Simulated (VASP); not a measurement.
# CsIrO3 (Pm-3m) in VASP: relaxation of cell and atoms with PBEsol

Aim: the relaxation of cell and atoms of CsIrO3 with PBEsol.

Program: VASP 6.6.1. These are calculated values, not measurements. Logs are shortened: lines on timing, memory, paths and dates and some standing lists are left out, and cuts for length are marked.

## Step 1: The cell of the first run

It takes space group Pm-3m (No. 221, cubic). The conventional cell has a = 4.094 Å, b = 4.094 Å, c = 4.094 Å, α = 90.00°, β = 90.00°, γ = 90.00°. Cs (site symmetry m-3m) has 12 O at 2.89 Å and 8 Ir at 3.55 Å within 3.8 Å. Ir (site symmetry m-3m) has 6 O at 2.05 Å within 2.7 Å. O (site symmetry 4/mmm) has 2 Ir at 2.05 Å within 2.7 Å.

## Step 2: Relaxation of cell and atoms, PBEsol

INCAR reads:

```
SYSTEM = CsIrO3
ALGO = Normal
EDIFF = 1E-7
EDIFFG = -0.02
ENCUT = 700
GGA = PS
GGA_COMPAT = .FALSE.
IBRION = 2
ISIF = 3
ISMEAR = 1
LASPH = .TRUE.
LCHARG = .FALSE.
LREAL = .FALSE.
LWAVE = .FALSE.
NELM = 120
NELMIN = 4
NSW = 80
PREC = Accurate
SIGMA = 0.1
```

KPOINTS reads:

```
k-points
0
G
  6 6 6
  0 0 0
```

POSCAR reads:

```
CsIrO3
1.0
    4.0936800000      0.0000000000      0.0000000000
    0.0000000000      4.0936800000      0.0000000000
    0.0000000000      0.0000000000      4.0936800000
Cs Ir O
1 1 3
Direct
    0.0000000000      0.0000000000      0.0000000000
    0.5000000000      0.5000000000      0.5000000000
    0.5000000000      0.5000000000      0.0000000000
    0.5000000000      0.0000000000      0.5000000000
    0.0000000000      0.5000000000      0.5000000000
```

Potentials or basis: VASP PAW PBE potentials, release 64 (Cs_sv, Ir_sv_GW, O).

Run with:

```
$ cat potpaw_PBE.64/Cs_sv/POTCAR potpaw_PBE.64/Ir_sv_GW/POTCAR potpaw_PBE.64/O/POTCAR > POTCAR
$ mpirun -np 1 vasp_std > vasp.out
```

OUTCAR:

```text
SYSTEM = CsIrO3
   EDIFF = 1E-7
   EDIFFG = -0.02
   ENCUT = 700
   GGA = PS
   IBRION = 2
   ISIF = 3
   ISMEAR = 1
   LASPH = .TRUE.
   LREAL = .FALSE.
   NELM = 120
   NELMIN = 4
   NSW = 80
   PREC = Accurate

 ion  position               nearest neighbor table
   1  0.000  0.000  0.000-
   2  0.500  0.500  0.500-   3 2.05   4 2.05   5 2.05   3 2.05   4 2.05   5 2.05
   3  0.500  0.500  0.000-   2 2.05   2 2.05
   4  0.500  0.000  0.500-   2 2.05   2 2.05
   5  0.000  0.500  0.500-   2 2.05   2 2.05

  LATTYP: Found a simple cubic cell.
 ALAT       =     4.0936800000

  Lattice vectors:

 A1 = (   4.0936800000,   0.0000000000,   0.0000000000)
 A2 = (   0.0000000000,   4.0936800000,   0.0000000000)
 A3 = (   0.0000000000,   0.0000000000,   4.0936800000)

Analysis of symmetry for initial positions (statically):
=====================================================================
 Subroutine PRICEL returns:
 Original cell was already a primitive cell.

 Routine SETGRP: Setting up the symmetry group for a
 simple cubic supercell.

 Subroutine GETGRP returns: Found 48 space group operations
 (whereof 48 operations were pure point group operations)
 out of a pool of 48 trial point group operations.

The static configuration has the point symmetry O_h .

Analysis of symmetry for dynamics (positions and initial velocities):
=====================================================================
 Subroutine PRICEL returns:
 Original cell was already a primitive cell.

 Routine SETGRP: Setting up the symmetry group for a
 simple cubic supercell.

 Subroutine GETGRP returns: Found 48 space group operations
 (whereof 48 operations were pure point group operations)
 out of a pool of 48 trial point group operations.

The dynamic configuration has the point symmetry O_h .

 Subroutine INISYM returns: Found 48 space group operations
 (whereof 48 operations are pure point group operations),
 and found     1 'primitive' translations

----------------------------------------------------------------------------------------

                                     Primitive cell

  volume of cell :      68.6028

  direct lattice vectors                    reciprocal lattice vectors
     4.093680000  0.000000000  0.000000000     0.244278986  0.000000000  0.000000000
     0.000000000  4.093680000  0.000000000     0.000000000  0.244278986  0.000000000
     0.000000000  0.000000000  4.093680000     0.000000000  0.000000000  0.244278986

  length of vectors
     4.093680000  4.093680000  4.093680000     0.244278986  0.244278986  0.244278986

  position of ions in fractional coordinates (direct lattice)
     0.000000000  0.000000000  0.000000000
     0.500000000  0.500000000  0.500000000
     0.500000000  0.500000000  0.000000000
     0.500000000  0.000000000  0.500000000
     0.000000000  0.500000000  0.500000000

  ion indices of the primitive-cell ions
   primitive index   ion index
                 1           1
                 2           2
                 3           3
                 4           4
                 5           5

----------------------------------------------------------------------------------------

 KPOINTS: k-points

Automatic generation of k-mesh.
 Grid dimensions read from file:
 generate k-points for:    6    6    6

 Generating k-lattice:

  Cartesian coordinates                     Fractional coordinates (reciprocal lattice)
     0.040713164  0.000000000  0.000000000     0.166666667  0.000000000  0.000000000
     0.000000000  0.040713164  0.000000000     0.000000000  0.166666667  0.000000000
     0.000000000  0.000000000  0.040713164     0.000000000  0.000000000  0.166666667

  Length of vectors
     0.040713164  0.040713164  0.040713164

  Shift w.r.t. Gamma in fractional coordinates (k-lattice)
     0.000000000  0.000000000  0.000000000

 Subroutine IBZKPT returns following result:
 ===========================================

 Found     20 irreducible k-points:

 Following reciprocal coordinates:
            Coordinates               Weight
  0.000000  0.000000  0.000000      1.000000
  0.166667  0.000000  0.000000      6.000000
  0.333333  0.000000  0.000000      6.000000
  0.500000  0.000000  0.000000      3.000000
  0.166667  0.166667  0.000000     12.000000
  0.333333  0.166667  0.000000     24.000000
[... 12 lines left out ...]
  0.500000  0.500000  0.333333      6.000000
  0.500000  0.500000  0.500000      1.000000
   k-points           NKPTS =     20   k-points in BZ     NKDIM =     20   number of bands    NBANDS=     26
   number of dos      NEDOS =    301   number of ions     NIONS =      5
   total plane-waves  NPLWV =  46656
   dimension x,y,z NGX =    36 NGY =   36 NGZ =   36
   dimension x,y,z NGXF=    72 NGYF=   72 NGZF=   72
   ions per type =               1   1   3
   NGX,Y,Z   is equivalent  to a cutoff of  14.62, 14.62, 14.62 a.u.
   NGXF,Y,Z  is equivalent  to a cutoff of  29.24, 29.24, 29.24 a.u.
 SYSTEM =  CsIrO3
   PREC   = accura    normal or accurate (medium, high low for compatibility)
   ISTART =      0    job   : 0-new  1-cont  2-samecut
   ICHARG =      2    charge: 1-file 2-atom 10-const
   ISPIN  =      1    spin polarized calculation?
   LNONCOLLINEAR =      F non collinear calculations
   LSORBIT =      F    spin-orbit coupling
   LASPH  =      T    aspherical Exc in radial PAW
   ENCUT  =  700.0 eV  51.45 Ry    7.17 a.u.   8.83  8.83  8.83*2*pi/ulx,y,z
   NELM   =    120;   NELMIN=  4; NELMDL= -5     # of ELM steps
   EDIFF  = 0.1E-06   stopping-criterion for ELM
   LREAL  =      F    real-space projection
   EDIFFG = -.2E-01   stopping-criterion for IOM
   NSW    =     80    number of steps for IOM
   IBRION =      2    ionic relax: 0-MD 1-quasi-New 2-CG
   NFREE  =      1    steps in history (QN), initial steepest desc. (CG)
   ISIF   =      3    stress and relaxation
   ISYM   =      2    0-nonsym 1-usesym 2-fastsym
   POTIM  = 0.5000    time-step for ionic-motion
   TEBEG  =    0.0;   TEEND  =   0.0 temperature during run
   PSTRESS=    0.0 pullay stress
   NELECT =      44.0000    total number of electrons
   NUPDOWN=      -1.0000    fix difference up-down
   EMIN   =  10.00;   EMAX   =-10.00  energy-range for DOS
   EFERMI =   0.00;   METHOD = LEGACY
   ISMEAR =     1;   SIGMA  =   0.10  broadening in eV -4-tet -1-fermi 0-gaus
   EFERMI_NEDOS =   21; number of points for ismear=-14 and -15
   IALGO  =     38    algorithm
   IMIX   =      4    mixing-type and parameters
     AMIX     =   0.40;   BMIX     =  1.00
     AMIX_MAG =   1.60;   BMIX_MAG =  1.00
  volume/ion in A,a.u.               =      13.72        92.59
  Fermi-wavevector in a.u.,A,eV,Ry     =   1.411817  2.667948 27.119514  1.993228
  Thomas-Fermi vector in A             =   2.533630
   LORBIT       =      0    0 simple, 1 ext, 2 COOP (PROOUT), +10 PAW based schemes
   GGA     = PS    functional components
   LHFCALC =     F    Hartree Fock is set to
   AEXX    =    0.0000 exact exchange contribution
   IVDW    =     0    specifies the selected vdW correction
   LEPSILON=     F    determine dielectric tensor
   LRPA    =     F    only Hartree local field effects (RPA)
 conjugate gradient relaxation of ions
 non-spin polarized calculation
 Methfessel and Paxton  Order N= 1 SIGMA  =   0.10
  energy-cutoff  :      700.00
  volume of cell :       68.60
 maximum number of plane-waves:      2916
 NGX is ok and might be reduce to    36
   NGX = 17   NGY = 17   NGZ = 17

--------------------------------------- Ionic step        1  -------------------------------------------

 number of electron      43.9999987 magnetization

 Free energy of the ion-electron system (eV)
  ---------------------------------------------------
  ext. energy  EPLUGINS =         0.00000000
  ---------------------------------------------------
  free energy    TOTEN  =       -30.68323463 eV

  energy without entropy =      -30.68361066  energy(sigma->0) =      -30.68335998

------------------------ aborting loop because EDIFF is reached ----------------------------------------

  FORCE on cell =-STRESS in cart. coord.  units (eV):
  Direction    XX          YY          ZZ          XY          YZ          ZX
  --------------------------------------------------------------------------------------
  -------------------------------------------------------------------------------------
  Total       -3.6973144     -3.6973144     -3.6973144     -0.0000000     -0.0000000     -0.0000000
  in kB      -86.3485976    -86.3485976    -86.3485976     -0.0000000     -0.0000000     -0.0000000
  external PRESSURE =     -86.3485976 kB  Pullay stress =       0.0000000 kB

 VOLUME and BASIS-vectors are now :
 -----------------------------------------------------------------------------
  energy-cutoff  :      700.00
  volume of cell :       68.60
      direct lattice vectors                 reciprocal lattice vectors
     4.093680000  0.000000000  0.000000000     0.244278986  0.000000000  0.000000000
     0.000000000  4.093680000  0.000000000     0.000000000  0.244278986  0.000000000
     0.000000000  0.000000000  4.093680000     0.000000000  0.000000000  0.244278986
[... 40 lines left out ...]
 POSITION                                       TOTAL-FORCE (eV/Angst)
 -----------------------------------------------------------------------------------
      0.00000      0.00000      0.00000         0.000000      0.000000      0.000000
      1.97382      1.97382      1.97382        -0.000000     -0.000000      0.000000
      1.97382      1.97382     -0.00000         0.000000      0.000000      0.000000
      1.97382     -0.00000      1.97382         0.000000     -0.000000      0.000000
     -0.00000      1.97382      1.97382        -0.000000     -0.000000      0.000000
 -----------------------------------------------------------------------------------
    total drift:                                0.000000      0.000000      0.000000

  FREE ENERGIE OF THE ION-ELECTRON SYSTEM (eV)
  ---------------------------------------------------
  free  energy   TOTEN  =       -30.7141692047 eV

  energy  without entropy=      -30.7162842662  energy(sigma->0) =      -30.71487423

--------------------------------------- Ionic step        3  -------------------------------------------

 number of electron      44.0000000 magnetization

 Free energy of the ion-electron system (eV)
  ---------------------------------------------------
  ext. energy  EPLUGINS =         0.00000000
  ---------------------------------------------------
  free energy    TOTEN  =       -30.80006926 eV

  energy without entropy =      -30.80189426  energy(sigma->0) =      -30.80067760

 E-fermi :   5.1065     XC(G=0): -12.0736

 val. band max:        5.0682615270   @ k =   0.5000   0.3333   0.0000
 cond. band min:       5.1241528471   @ k =   0.5000   0.1667   0.1667
 fundamental gap:      0.0558913201
 Fermi energy:         5.1064806412

 k-point     1 :       0.0000    0.0000    0.0000
  band No.  band energies     occupation
      1     -89.1508      2.00000
      2     -45.8327      2.00000
      3     -45.8327      2.00000
      4     -45.8327      2.00000
      5     -15.4757      2.00000
      6     -13.1628      2.00000
[... 18 lines left out ...]
     25       4.4835      2.00000
     26      10.9182      0.00000
[... 571 lines left out ...]
 POSITION                                       TOTAL-FORCE (eV/Angst)
 -----------------------------------------------------------------------------------
      0.00000      0.00000      0.00000         0.000000      0.000000      0.000000
      2.00609      2.00609      2.00609        -0.000000     -0.000000      0.000000
      2.00609      2.00609     -0.00000         0.000000      0.000000      0.000000
      2.00609     -0.00000      2.00609         0.000000     -0.000000      0.000000
     -0.00000      2.00609      2.00609        -0.000000     -0.000000      0.000000
 -----------------------------------------------------------------------------------
    total drift:                                0.000000      0.000000      0.000000

  FREE ENERGIE OF THE ION-ELECTRON SYSTEM (eV)
  ---------------------------------------------------
  free  energy   TOTEN  =       -30.8000692644 eV

  energy  without entropy=      -30.8018942576  energy(sigma->0) =      -30.80067760

 reached required accuracy - stopping structural energy minimisation
```

Run time: 75 s. Hardware: 1 thread of Intel Xeon 6975P-C (Granite Rapids), shared host; peak memory 0.24 GiB.

Results:

```yaml
Free_energy: -30.8001 eV
Relaxed_volume: 12.92 Å³/atom
Relaxed_cell: a = 4.012 Å, b = 4.012 Å, c = 4.012 Å, α = 90.00°, β = 90.00°, γ = 90.00°
Space_group_after_relaxing_to_0.1_Å: Pm-3m (No. 221)
Energy_gained_by_relaxing: 23.4 meV/atom
Ionic_steps: 3
Pressure_after_relaxing: -0.1 GPa
Band_gap_on_the_k_mesh: zero (bands 22 and 23 overlap by 2.39 eV)
```

Step by step:
| step | energy change (eV) | largest force (eV/Å) | pressure (GPa) | volume (Å³) |
| --- | --- | --- | --- | --- |
| 1 | 0.0000 | 0.0000 | -8.63 | 68.60 |
| 2 | -0.0309 | 0.0000 | 9.66 | 61.52 |
| 3 | -0.1168 | 0.0000 | -0.07 | 64.59 |

Final structure:
```xyz
5
Lattice="4.0122 0.0000 0.0000 0.0000 4.0122 0.0000 0.0000 0.0000 4.0122" Properties=species:S:1:pos:R:3 pbc="T T T"
Cs    0.0000    0.0000    0.0000
Ir    2.0061    2.0061    2.0061
O     2.0061    2.0061    0.0000
O     2.0061    0.0000    2.0061
O     0.0000    2.0061    2.0061
```

Caveat: the PAW data sets were made with another functional, which shifts forces and pressure a little; spin-orbit coupling is left out, which moves the levels of the heavy elements.

The gap in the log of VASP goes by the Fermi energy; the results here count the filled bands.